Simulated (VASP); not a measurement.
## From an unnamed-code input to VASP: TlIO3 (strained database structure)

Unnamed-code input

```yaml
crystal:
  lattice:
    - [3.0167520695, 1.8065787983, 2.6208662348]
    - [-3.0167520695, 1.8065787983, 2.6208662348]
    - [0.0, -3.6131575965, 2.6208662348]
  atoms:
    - { symbol: Tl, position: [0.0041522897, 0.0041522897, -0.0018831876] }
    - { symbol: I, position: [0.5009557833, 0.5009557833, 0.5008456028] }
    - { symbol: O, position: [0.9155044656, 0.4557095142, 0.4661200441] }
    - { symbol: O, position: [0.4557095142, 0.9155044656, 0.4661200441] }
    - { symbol: O, position: [0.461377957, 0.461377957, 0.9064975066] }
kpoints:
  mp_grid: { grid: [6, 6, 6] }
  band_path:
    path:
      - [0.0, 0.0, 0.0]
      - [0.5, 0.5, 0.5]
      - [0.5165715002, 0.4834284998, 0.5]
      - [0.5, -0.4834284998, 0.4834284998]
      - [0.5, 0.0, 0.0]
      - [0.4917142499, -0.4917142499, 0.0]
      - [0.5082857501, 0.0, 0.4917142499]
      - [0.5, 0.0, 0.5]
    npoints: 1
hamiltonian:
  xc: pbe
scf:
  occupations: { method: fermi_dirac, width: 0.02 }
  n_extra_bands: 5
output:
  forces: true
  stress: true
  eigenvalues: true
  write_density: true
  write_potential: true
  elf: true
  volumetric_format: npy
```

Q: Write VASP inputs for this cell and level of theory.

A: 

INCAR

```
LASPH = .TRUE.
SIGMA = 0.02
ISMEAR = -1
IBRION = -1
NBANDS = 27
ISIF = 2
GGA = PE
PREC = Accurate
ENCUT = 520
NSW = 0
LWAVE = .FALSE.
EDIFF = 1E-7
NELM = 120
LREAL = .FALSE.
LCHARG = .FALSE.
```

KPOINTS

```
KPOINTS created by Atomic Simulation Environment
0
Gamma
6 6 6
0 0 0
```

KPOINTS_OPT

```
special points
8
Reciprocal
0.0000000000 0.0000000000 0.0000000000 1
0.5000000000 0.5000000000 0.5000000000 1
0.5165715002 0.4834284998 0.5000000000 1
0.5000000000 -0.4834284998 0.4834284998 1
0.5000000000 0.0000000000 0.0000000000 1
0.4917142499 -0.4917142499 0.0000000000 1
0.5082857501 0.0000000000 0.4917142499 1
0.5000000000 0.0000000000 0.5000000000 1
```

POSCAR

```
Tl I  O
 1.0000000000000000
     3.0167520694999999    1.8065787982999999    2.6208662347999998
    -3.0167520694999999    1.8065787982999999    2.6208662347999998
     0.0000000000000000   -3.6131575964999998    2.6208662347999998
 Tl  I   O
   1   1   3
Cartesian
 -0.0000000000000000  0.0218071307637113  0.0168296087330897
 -0.0000000000000000  0.0003980994501785  3.9385255245752324
  1.3870873711310916  0.7930409258253589  4.8154067053991891
 -1.3870873711310914  0.7930409258253593  4.8154067053991891
 -0.0000000000000000 -1.6082870816308386  4.7942285250089043
```

VASP ran with the recommended PBE PAW datasets (38 valence electrons in the cell). Other inputs would serve too.

```json
{"": "gap between bands v and c", "unnamed code": "2.40 eV", "VASP": "2.37 eV"}
{"": "least direct gap", "unnamed code": "2.40 eV", "VASP": "2.37 eV"}
{"": "pressure", "unnamed code": "6.8 GPa", "VASP": "6.4 GPa"}
{"": "largest force", "unnamed code": "0.81 eV/Å", "VASP": "0.81 eV/Å"}
```

The two codes use different PAW datasets and cutoffs. VASP's cell holds 38 valence electrons and the unnamed code's 48. The unnamed code's stress includes a Pulay correction; VASP's doesn't.

The PBE single point behind this (5 atoms in its input) took 2.2 min (wall time) on one MPI rank of Intel Xeon Platinum 8488C. The command was `mpirun -np 1 vasp_std`. The host was shared with other jobs, which can slow a run.
